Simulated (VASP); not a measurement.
# Gap of SnS2 (Berndtite-2T), level by level, part 3 of 8

How does the gap of SnS2 (Berndtite-2T) depend on the functional? LASPH is on for some levels and off for others; the table marks which. The start is a cell from a database of measured crystal structures.

VASP 6.6.1, plane waves and PAW; the level of theory is named at each step.

Still holding for the runs below: Spin-orbit coupling is off here; with elements this heavy it splits and shifts levels by tenths of an eV or more.

So far, least gap on mesh and path (eV): step 2 (bands, level LDA, k 4×4×3) 1.25; step 3 (bands, level PBEsol, k 4×4×3) 1.33; step 4 (bands, level PBE, k 4×4×3) 1.42.

The database entry behind the starting cell differs from later determinations by our own check (c about 0.5 % short), so it need not match the best structure at ambient conditions.

## (5) Bands with TB-mBJ, k 4×4×3

This step: TB-mBJ; plane waves and PAW (Sn_d, S) (VASP 6.6.1).

TB-mBJ is a local potential fitted to gaps: it costs far less than a hybrid but gives no energy.

INCAR

```
SYSTEM = SnS2
PREC = Accurate
ENCUT = 400
EDIFF = 1E-06
NELM = 150
ISMEAR = 0
SIGMA = 0.02
LREAL = .FALSE.
ALGO = Normal
METAGGA = MBJ
LASPH = .TRUE.
NBANDS = 26
LORBIT = 11
LWAVE = .FALSE.
LCHARG = .FALSE.
KPAR = 4
```

POSCAR

```
SnS2
1.0
    3.6390000000      0.0000000000      0.0000000000
   -1.8195000000      3.1514664444      0.0000000000
    0.0000000000      0.0000000000      5.8680000000
Sn S
1 2
Direct
    0.0000000000      0.0000000000      0.0000000000
    0.3333333333      0.6666666667      0.2500000000
    0.6666666667      0.3333333333      0.7500000000
```

KPOINTS

```
Automatic mesh
0
Gamma
4 4 3
0 0 0
```

KPOINTS_OPT

```
Line mode
16
Line-mode
Reciprocal
  0.00000000   0.00000000   0.00000000 GAMMA
  0.50000000   0.00000000   0.00000000 M

  0.50000000   0.00000000   0.00000000 M
  0.33333333   0.33333333   0.00000000 K

  0.33333333   0.33333333   0.00000000 K
  0.00000000   0.00000000   0.00000000 GAMMA

  0.00000000   0.00000000   0.00000000 GAMMA
  0.00000000   0.00000000   0.50000000 A

  0.00000000   0.00000000   0.50000000 A
  0.50000000   0.00000000   0.50000000 L

  0.50000000   0.00000000   0.50000000 L
  0.33333333   0.33333333   0.50000000 H

  0.33333333   0.33333333   0.50000000 H
  0.00000000   0.00000000   0.50000000 A

  0.50000000   0.00000000   0.50000000 L
  0.50000000   0.00000000   0.00000000 M

  0.33333333   0.33333333   0.00000000 K
  0.33333333   0.33333333   0.50000000 H
```

PAW data sets: Sn_d and S (PBE family, release 64).

Started as:

```bash
$ mpirun -np 4 vasp_std
```

Numbers of over 12 decimals in the logs are rounded to 6 here.

Log:

```text
[banner, memory and clock lines left out]
running    4 mpi-ranks, on    1 nodes
[...]
[... a notice as in an earlier step ...]

 LDA part: xc-table for (None), standard interpolation
 POSCAR, INCAR and KPOINTS ok, starting setup
[...]
entering main loop
       N       E                     dE             d eps       ncg     rms          rms(c)
DAV:   1     0.557471553140E+03    0.55747E+03   -0.96447E+03   504   0.973E+02
DAV:   2     0.378415786926E+03   -0.17906E+03   -0.16798E+03   502   0.317E+02
DAV:   3     0.355706816527E+03   -0.22709E+02   -0.22330E+02   584   0.912E+01
DAV:   4     0.354916339641E+03   -0.79048E+00   -0.78939E+00   568   0.182E+01
[...]
DAV:  51     0.358498307247E+03    0.13563E-04   -0.10369E-10   234   0.505E-05    0.126E-04
DAV:  52     0.358498319964E+03    0.12717E-04   -0.51568E-11   234   0.380E-05    0.966E-06
DAV:  53     0.358498319330E+03   -0.63384E-06   -0.31225E-11   234   0.258E-05
   1 F= 0.35849832E+03 E0= 0.35849832E+03  d E =-.105121E-15
 Start KPOINTS_OPT (optional k-point list driver)
k-point batch [1-9\144]
       N       E                     dE             ncg
DAV:   1     0.427316241015E+03   -0.69163E+03      532
DAV:   2    -0.123630543158E+04   -0.16636E+04      534
DAV:   3    -0.143982815513E+04   -0.20352E+03      542
DAV:   4    -0.144688903329E+04   -0.70609E+01      592
DAV:   5    -0.144717438145E+04   -0.28535E+00      712
DAV:   6    -0.144717717316E+04   -0.27917E-02      614
DAV:   7    -0.144717729768E+04   -0.12452E-03      714
DAV:   8    -0.144717729903E+04   -0.13467E-05      564
DAV:   9    -0.144717729910E+04   -0.73231E-07      384
[...]
k-point batch [136-144\144]
       N       E                     dE             ncg
DAV:   1     0.292536676959E+03   -0.75180E+04      536
DAV:   2    -0.135143523485E+04   -0.16440E+04      540
DAV:   3    -0.155300983257E+04   -0.20157E+03      546
DAV:   4    -0.155992415450E+04   -0.69143E+01      560
DAV:   5    -0.156021432244E+04   -0.29017E+00      712
DAV:   6    -0.156022014397E+04   -0.58215E-02      624
DAV:   7    -0.156022027593E+04   -0.13196E-03      776
DAV:   8    -0.156022027750E+04   -0.15681E-05      568
DAV:   9    -0.156022027754E+04   -0.43596E-07      456
```

It took 1.8 min on 4 MPI ranks of AMD EPYC 7R43, shared host; peak memory 0.55 GiB; 7 min of CPU time.

Parts of OUTCAR (step 5):

```text
  Total      -93.0882515    -93.0882515    -94.9162074     -0.0000000     -0.0000000      0.0000000
  in kB    -2216.2594844  -2216.2594845  -2259.7797426     -0.0000000     -0.0000000      0.0000000
  external PRESSURE =   -2230.7662372 kB  Pullay stress =       0.0000000 kB

 POSITION                                       TOTAL-FORCE (eV/Angst)
 -----------------------------------------------------------------------------------
      0.00000      0.00000      0.00000         0.000000      0.000000      0.000000
     -0.00000      2.10098      1.46700        -0.000000      0.000000     -1.736487
      1.81950      1.05049      4.40100         0.000000     -0.000000      1.736487
 -----------------------------------------------------------------------------------
    total drift:                               -0.000000      0.000000      0.000000

  FREE ENERGIE OF THE ION-ELECTRON SYSTEM (eV)
  ---------------------------------------------------
  free  energy   TOTEN  =       358.4983193302 eV

  energy  without entropy=      358.4983193302  energy(sigma->0) =      358.49831933

[... 2 parts as in an earlier step ...]

[... 1 further part left out ...]
[key lines of the parts left out:]
E-fermi :   4.7837
```

This functional is a potential without an energy, so its energies, forces and stress mean nothing and are not read.

The electronic bands at the labelled points (eV, zero at the valence-band top; v1 is the highest filled band, c1 the lowest empty one):

| point | v4 | v3 | v2 | v1 | c1 | c2 | c3 | c4 |
| --- | --- | --- | --- | --- | --- | --- | --- | --- |
| Γ | -0.71 | -0.38 | -0.38 | -0.01 | 2.84 | 4.64 | 6.29 | 6.29 |
| 0.47 of the way | -1.87 | -1.73 | -0.18 | -0.13 | 3.41 | 5.62 | 7.00 | 7.08 |
| M | -2.51 | -2.47 | -0.83 | -0.31 | 2.44 | 5.41 | 6.87 | 6.98 |
| 0.53 of the way | -3.02 | -2.50 | -1.13 | -0.92 | 2.82 | 6.74 | 7.14 | 7.60 |
| K | -3.29 | -3.06 | -1.24 | -1.24 | 2.81 | 7.70 | 7.70 | 8.67 |
| 0.47 of the way | -3.11 | -1.35 | -1.14 | -0.18 | 3.39 | 6.73 | 6.77 | 7.43 |
| Γ | -0.71 | -0.38 | -0.38 | -0.01 | 2.84 | 4.64 | 6.29 | 6.29 |
| 0.47 of the way | -0.75 | -0.75 | -0.32 | -0.32 | 3.34 | 4.69 | 6.17 | 6.17 |
| A | -0.79 | -0.79 | -0.26 | -0.26 | 3.79 | 4.74 | 6.04 | 6.04 |
| 0.53 of the way | -1.76 | -1.53 | -1.15 | -0.42 | 3.01 | 6.05 | 7.14 | 7.35 |
| L | -2.32 | -1.64 | -0.66 | -0.61 | 2.28 | 5.59 | 6.51 | 7.19 |
| 0.53 of the way | -3.29 | -2.46 | -0.50 | -0.36 | 3.14 | 6.14 | 6.73 | 7.30 |
| H | -3.77 | -3.37 | -0.32 | -0.32 | 3.68 | 6.28 | 6.28 | 8.07 |
| 0.47 of the way | -2.53 | -1.74 | -0.74 | -0.69 | 3.38 | 6.35 | 7.19 | 7.25 |
| A | -0.79 | -0.79 | -0.26 | -0.26 | 3.79 | 4.74 | 6.04 | 6.04 |
| jump to L | -2.32 | -1.64 | -0.66 | -0.61 | 2.28 | 5.59 | 6.51 | 7.19 |
| 0.53 of the way | -2.40 | -2.18 | -0.64 | -0.44 | 2.28 | 5.48 | 7.13 | 7.30 |
| M | -2.51 | -2.47 | -0.83 | -0.31 | 2.44 | 5.41 | 6.87 | 6.98 |
| jump to K | -3.29 | -3.06 | -1.24 | -1.24 | 2.81 | 7.70 | 7.70 | 8.67 |
| 0.47 of the way | -3.54 | -3.20 | -0.81 | -0.81 | 3.18 | 7.00 | 7.00 | 8.41 |
| H | -3.77 | -3.37 | -0.32 | -0.32 | 3.68 | 6.28 | 6.28 | 8.07 |

Of the projections kept (Sn, S), the largest for each band there; the rest of the weight can lie on other orbitals:

| point | v4 | v3 | v2 | v1 | c1 | c2 | c3 | c4 |
| --- | --- | --- | --- | --- | --- | --- | --- | --- |
| Γ | S 0.82 | S 0.90 | S 0.90 | S 0.94 | S 0.55 | Sn 0.69 | Sn 0.83 | Sn 0.83 |
| M | S 0.81 | S 0.71 | S 0.90 | S 0.91 | Sn 0.50 | Sn 0.64 | Sn 0.59 | Sn 0.69 |
| K | S 0.70 | S 0.66 | S 0.92 | S 0.92 | S 0.56 | S 0.60 | S 0.60 | Sn 0.57 |
| Γ | S 0.82 | S 0.90 | S 0.90 | S 0.94 | S 0.55 | Sn 0.69 | Sn 0.83 | Sn 0.83 |
| A | S 0.83 | S 0.83 | S 0.89 | S 0.89 | S 0.57 | Sn 0.70 | Sn 0.86 | Sn 0.86 |
| L | S 0.70 | S 0.79 | S 0.91 | S 0.91 | S 0.51 | S 0.55 | Sn 0.78 | Sn 0.80 |

The gap is 2.24 eV, indirect. Against LDA that is +0.99 eV; this run took 2.3 times the core time.

## (6) Bands with BLYP, k 4×4×3

This step: BLYP; plane waves and PAW (Sn_d, S) (VASP 6.6.1).

BLYP comes from molecular chemistry and underbinds dense solids.

INCAR

```
SYSTEM = SnS2
PREC = Accurate
ENCUT = 400
EDIFF = 1E-06
NELM = 100
ISMEAR = 0
SIGMA = 0.02
LREAL = .FALSE.
ALGO = Normal
GGA = B5
ALDAX = 1
AGGAX = 1
AGGAC = 1
ALDAC = 0
NBANDS = 26
LORBIT = 11
LWAVE = .FALSE.
LCHARG = .FALSE.
KPAR = 4
```

POSCAR is that of step 5.

KPOINTS is that of step 5.

KPOINTS_OPT is that of step 5.

Started as:

```bash
$ mpirun -np 4 vasp_std
```

Log:

```text
[banner, memory and clock lines left out]
running    4 mpi-ranks, on    1 nodes
[...]
[... a notice as in an earlier step ...]

 LDA part: xc-table for (Slater(with rela. corr.)+VWN5), standard interpolation
 POSCAR, INCAR and KPOINTS ok, starting setup
[...]
entering main loop
       N       E                     dE             d eps       ncg     rms          rms(c)
DAV:   1     0.195165906674E+03    0.19517E+03   -0.98429E+03   514   0.992E+02
DAV:   2     0.126882157176E+02   -0.18248E+03   -0.17177E+03   512   0.324E+02
DAV:   3    -0.109622272396E+02   -0.23650E+02   -0.23362E+02   580   0.935E+01
DAV:   4    -0.117816862437E+02   -0.81946E+00   -0.81823E+00   584   0.190E+01
[...]
DAV:  11    -0.111068449545E+02   -0.21059E-04   -0.52788E-05   572   0.452E-02    0.359E-02
DAV:  12    -0.111068431607E+02    0.17938E-05   -0.43477E-06   580   0.109E-02    0.517E-03
DAV:  13    -0.111068436007E+02   -0.44005E-06   -0.10008E-06   464   0.919E-03
   1 F= -.11106844E+02 E0= -.11106844E+02  d E =-.101337E-20
 Start KPOINTS_OPT (optional k-point list driver)
k-point batch [1-9\144]
       N       E                     dE             ncg
DAV:   1     0.554836847360E+03   -0.56411E+03      536
DAV:   2    -0.108875672239E+04   -0.16436E+04      512
DAV:   3    -0.130053633801E+04   -0.21178E+03      570
DAV:   4    -0.130790871683E+04   -0.73724E+01      568
DAV:   5    -0.130809871613E+04   -0.19000E+00      622
DAV:   6    -0.130810560412E+04   -0.68880E-02      600
DAV:   7    -0.130810603467E+04   -0.43054E-03      688
DAV:   8    -0.130810604014E+04   -0.54730E-05      520
DAV:   9    -0.130810604023E+04   -0.95381E-07      436
[...]
k-point batch [136-144\144]
       N       E                     dE             ncg
DAV:   1     0.407662539606E+03   -0.74029E+04      534
DAV:   2    -0.121533660704E+04   -0.16230E+04      516
DAV:   3    -0.142261518464E+04   -0.20728E+03      572
DAV:   4    -0.142975508074E+04   -0.71399E+01      544
DAV:   5    -0.142995458901E+04   -0.19951E+00      670
DAV:   6    -0.142995884238E+04   -0.42534E-02      584
DAV:   7    -0.142995912981E+04   -0.28743E-03      710
DAV:   8    -0.142995913472E+04   -0.49124E-05      512
DAV:   9    -0.142995913495E+04   -0.22818E-06      456
```

The job ended after 62 s (4 MPI ranks; peak memory 0.53 GiB; 4 min of CPU time).

Parts of OUTCAR (step 6):

```text
  Total        4.1662813      4.1662813      2.9526864      0.0000000     -0.0000000      0.0000000
  in kB       99.1914695     99.1914695     70.2980140      0.0000000     -0.0000000      0.0000000
  external PRESSURE =      89.5603176 kB  Pullay stress =       0.0000000 kB

 POSITION                                       TOTAL-FORCE (eV/Angst)
 -----------------------------------------------------------------------------------
      0.00000      0.00000      0.00000         0.000000      0.000000      0.000000
     -0.00000      2.10098      1.46700         0.000000     -0.000000      0.464959
      1.81950      1.05049      4.40100        -0.000000      0.000000     -0.464959
 -----------------------------------------------------------------------------------
    total drift:                               -0.000000      0.000000      0.000000

  FREE ENERGIE OF THE ION-ELECTRON SYSTEM (eV)
  ---------------------------------------------------
  free  energy   TOTEN  =       -11.1068436007 eV

  energy  without entropy=      -11.1068436007  energy(sigma->0) =      -11.10684360

[... 2 parts as in an earlier step ...]

[... 1 further part left out ...]
[key lines of the parts left out:]
E-fermi :   5.3216
```

At this level the cell is under a pressure of 9.0 GPa, so at these settings it is away from equilibrium.

The electronic bands at the labelled points (eV, zero at the valence-band top; v1 is the highest filled band, c1 the lowest empty one):

| point | v4 | v3 | v2 | v1 | c1 | c2 | c3 | c4 |
| --- | --- | --- | --- | --- | --- | --- | --- | --- |
| Γ | -0.66 | -0.36 | -0.36 | -0.02 | 1.91 | 3.77 | 5.46 | 5.46 |
| 0.47 of the way | -2.02 | -1.78 | -0.16 | -0.14 | 2.68 | 4.73 | 6.14 | 6.25 |
| M | -2.73 | -2.55 | -1.04 | -0.29 | 1.72 | 4.56 | 6.12 | 6.14 |
| 0.53 of the way | -3.19 | -2.70 | -1.24 | -1.10 | 2.08 | 6.01 | 6.27 | 6.96 |
| K | -3.50 | -3.20 | -1.41 | -1.41 | 1.99 | 7.03 | 7.03 | 7.76 |
| 0.47 of the way | -3.35 | -1.41 | -1.26 | -0.21 | 2.68 | 5.88 | 5.97 | 6.53 |
| Γ | -0.66 | -0.36 | -0.36 | -0.02 | 1.91 | 3.77 | 5.46 | 5.46 |
| 0.47 of the way | -0.71 | -0.71 | -0.29 | -0.29 | 2.55 | 3.81 | 5.33 | 5.33 |
| A | -0.75 | -0.75 | -0.22 | -0.22 | 3.07 | 3.85 | 5.19 | 5.19 |
| 0.53 of the way | -1.80 | -1.65 | -1.27 | -0.43 | 2.23 | 5.21 | 6.38 | 6.51 |
| L | -2.38 | -1.80 | -0.74 | -0.65 | 1.48 | 4.79 | 5.59 | 6.61 |
| 0.53 of the way | -3.49 | -2.65 | -0.55 | -0.38 | 2.41 | 5.31 | 5.92 | 6.43 |
| H | -4.03 | -3.58 | -0.35 | -0.35 | 3.01 | 5.43 | 5.43 | 7.10 |
| 0.47 of the way | -2.71 | -1.86 | -0.82 | -0.76 | 2.71 | 5.43 | 6.45 | 6.47 |
| A | -0.75 | -0.75 | -0.22 | -0.22 | 3.07 | 3.85 | 5.19 | 5.19 |
| jump to L | -2.38 | -1.80 | -0.74 | -0.65 | 1.48 | 4.79 | 5.59 | 6.61 |
| 0.53 of the way | -2.48 | -2.39 | -0.74 | -0.45 | 1.48 | 4.66 | 6.39 | 6.48 |
| M | -2.73 | -2.55 | -1.04 | -0.29 | 1.72 | 4.56 | 6.12 | 6.14 |
| jump to K | -3.50 | -3.20 | -1.41 | -1.41 | 1.99 | 7.03 | 7.03 | 7.76 |
| 0.47 of the way | -3.78 | -3.38 | -0.92 | -0.92 | 2.42 | 6.25 | 6.25 | 7.48 |
| H | -4.03 | -3.58 | -0.35 | -0.35 | 3.01 | 5.43 | 5.43 | 7.10 |

Of the projections kept (Sn, S), the largest for each band there; the rest of the weight can lie on other orbitals:

| point | v4 | v3 | v2 | v1 | c1 | c2 | c3 | c4 |
| --- | --- | --- | --- | --- | --- | --- | --- | --- |
| Γ | S 0.81 | S 0.90 | S 0.90 | S 0.92 | S 0.55 | Sn 0.69 | Sn 0.82 | Sn 0.82 |
| M | S 0.78 | S 0.68 | S 0.88 | S 0.91 | S 0.52 | Sn 0.65 | Sn 0.57 | Sn 0.70 |
| K | S 0.68 | S 0.63 | S 0.92 | S 0.92 | S 0.55 | S 0.58 | S 0.58 | Sn 0.56 |
| Γ | S 0.81 | S 0.90 | S 0.90 | S 0.92 | S 0.55 | Sn 0.69 | Sn 0.82 | Sn 0.82 |
| A | S 0.82 | S 0.82 | S 0.90 | S 0.90 | S 0.58 | Sn 0.70 | Sn 0.86 | Sn 0.86 |
| L | S 0.67 | S 0.76 | S 0.89 | S 0.92 | S 0.52 | S 0.58 | Sn 0.80 | Sn 0.82 |

The gap is 1.42 eV, indirect. Against LDA that is +0.17 eV; this run took 1.3 times the core time.

## (7) Starting orbitals for the hybrid with PBE, k 4×4×3

This step: PBE; plane waves and PAW (Sn_d, S) (VASP 6.6.1).

A hybrid converges badly from random orbitals, so a cheap semilocal run writes a WAVECAR on the same mesh first.

INCAR

```
SYSTEM = SnS2
PREC = Accurate
ENCUT = 400
EDIFF = 1E-05
NELM = 100
ISMEAR = 0
SIGMA = 0.02
LREAL = .FALSE.
ALGO = Normal
GGA = PE
NBANDS = 19
LORBIT = 11
LWAVE = .TRUE.
LCHARG = .FALSE.
KPAR = 4
```

POSCAR is that of step 6.

KPOINTS is that of step 6.

Started as:

```bash
$ mpirun -np 4 vasp_std
```

Log:

```text
[... set-up lines as in an earlier step ...]
 entering main loop
       N       E                     dE             d eps       ncg     rms          rms(c)
DAV:   1     0.186405438701E+03    0.18641E+03   -0.10974E+04   348   0.138E+03
DAV:   2     0.789714757645E+01   -0.17851E+03   -0.17140E+03   364   0.353E+02
DAV:   3    -0.129187018724E+02   -0.20816E+02   -0.20384E+02   448   0.114E+02
DAV:   4    -0.135662506747E+02   -0.64755E+00   -0.64625E+00   409   0.203E+01
DAV:   5    -0.135878579550E+02   -0.21607E-01   -0.21604E-01   504   0.373E+00    0.884E+00
DAV:   6    -0.130868290632E+02    0.50103E+00   -0.10225E+00   528   0.113E+01    0.637E+00
DAV:   7    -0.130576518944E+02    0.29177E-01   -0.31159E-01   432   0.363E+00    0.207E+00
DAV:   8    -0.130569813318E+02    0.67056E-03   -0.28483E-02   461   0.173E+00    0.665E-01
DAV:   9    -0.130574494713E+02   -0.46814E-03   -0.28132E-03   397   0.399E-01    0.165E-01
DAV:  10    -0.130574476754E+02    0.17959E-05   -0.36396E-04   448   0.140E-01    0.674E-02
DAV:  11    -0.130575068189E+02   -0.59143E-04   -0.80472E-05   372   0.549E-02    0.186E-02
DAV:  12    -0.130575084818E+02   -0.16629E-05   -0.33346E-06   246   0.142E-02
   1 F= -.13057508E+02 E0= -.13057508E+02  d E =-.170733E-29
 writing wavefunctions
```

Wall time 5.6 s (4 MPI ranks); peak memory 0.49 GiB.

From OUTCAR (step 7):

```text
   k-points           NKPTS =      9   k-points in BZ     NKDIM =      9   number of bands    NBANDS=     19

   NELECT =      26.0000    total number of electrons

 E-fermi :   4.9748

 k-point     1 :       0.0000    0.0000    0.0000
  band No.  band energies     occupation
    ...
      9       4.1711      2.00000
     10       4.1711      2.00000
     11       4.4510      2.00000
     12       4.4510      2.00000
     13       4.8196      2.00000
     14       6.8078      0.00000
     15       8.4741      0.00000
     16      10.2649      0.00000
     17      10.2649      0.00000
     18      13.7646      0.00000
    ...

  Total        2.0793344      2.0793344      1.5397342      0.0000000      0.0000000      0.0000000
  in kB       49.5051137     49.5051137     36.6582309      0.0000000      0.0000000      0.0000000
  external PRESSURE =      45.2228195 kB  Pullay stress =       0.0000000 kB

 POSITION                                       TOTAL-FORCE (eV/Angst)
 -----------------------------------------------------------------------------------
      0.00000      0.00000      0.00000         0.000000     -0.000000     -0.000000
     -0.00000      2.10098      1.46700        -0.000000      0.000000      0.187383
      1.81950      1.05049      4.40100         0.000000      0.000000     -0.187383
 -----------------------------------------------------------------------------------
    total drift:                               -0.000000      0.000000      0.000000

  FREE ENERGIE OF THE ION-ELECTRON SYSTEM (eV)
  ---------------------------------------------------
  free  energy   TOTEN  =       -13.0575084818 eV

  energy  without entropy=      -13.0575084818  energy(sigma->0) =      -13.05750848

[... 7 parts as in an earlier step ...]

[... 9 further parts left out ...]
```

The gap is read on the k-mesh alone, so it is an upper bound where the band edges lie off the mesh.

A gap read on the k-mesh alone can miss the band edges.

This step gave:

```
SCF cycles                     : 12
bands                          : 19
free energy (TOTEN)            : -13.06 eV
Fermi energy                   : 4.975 eV
pressure                       : 4.522 GPa
valence top at k               : 0, 0, 0
least direct gap at k          : 0, 0, 0
gap on the k-mesh              : 1.433 eV
least direct gap on the k-mesh : 1.988 eV
```

Force by atom:

| atom | x (eV/Å) | y (eV/Å) | z (eV/Å) | size |
| --- | --- | --- | --- | --- |
| Sn1 | 0.000 | 0.000 | 0.000 | 0.000 |
| S2 | 0.000 | 0.000 | 0.187 | 0.187 |
| S3 | 0.000 | 0.000 | -0.187 | 0.187 |

[end of part 3 of 8]

[Lines on the potential files, build, host, timing and source positions are cut from VASP's logs without a mark.]

[Logs are printed without paths, hosts, clocks, repeated set-up lines and the standing remarks that a program may print on its own settings, such as how far it seeks lower states.]

[Hosts, paths, dates, database ids (printed as entryN), source tags and the programs' standing remarks are cut or masked in the printed files.]

[A measured line is paired with the nearest computed mode of its activity, which favours agreement.]

[In band tables of VASP the shares of atoms and orbitals are scaled to a sum of 1 inside the atoms' spheres.]
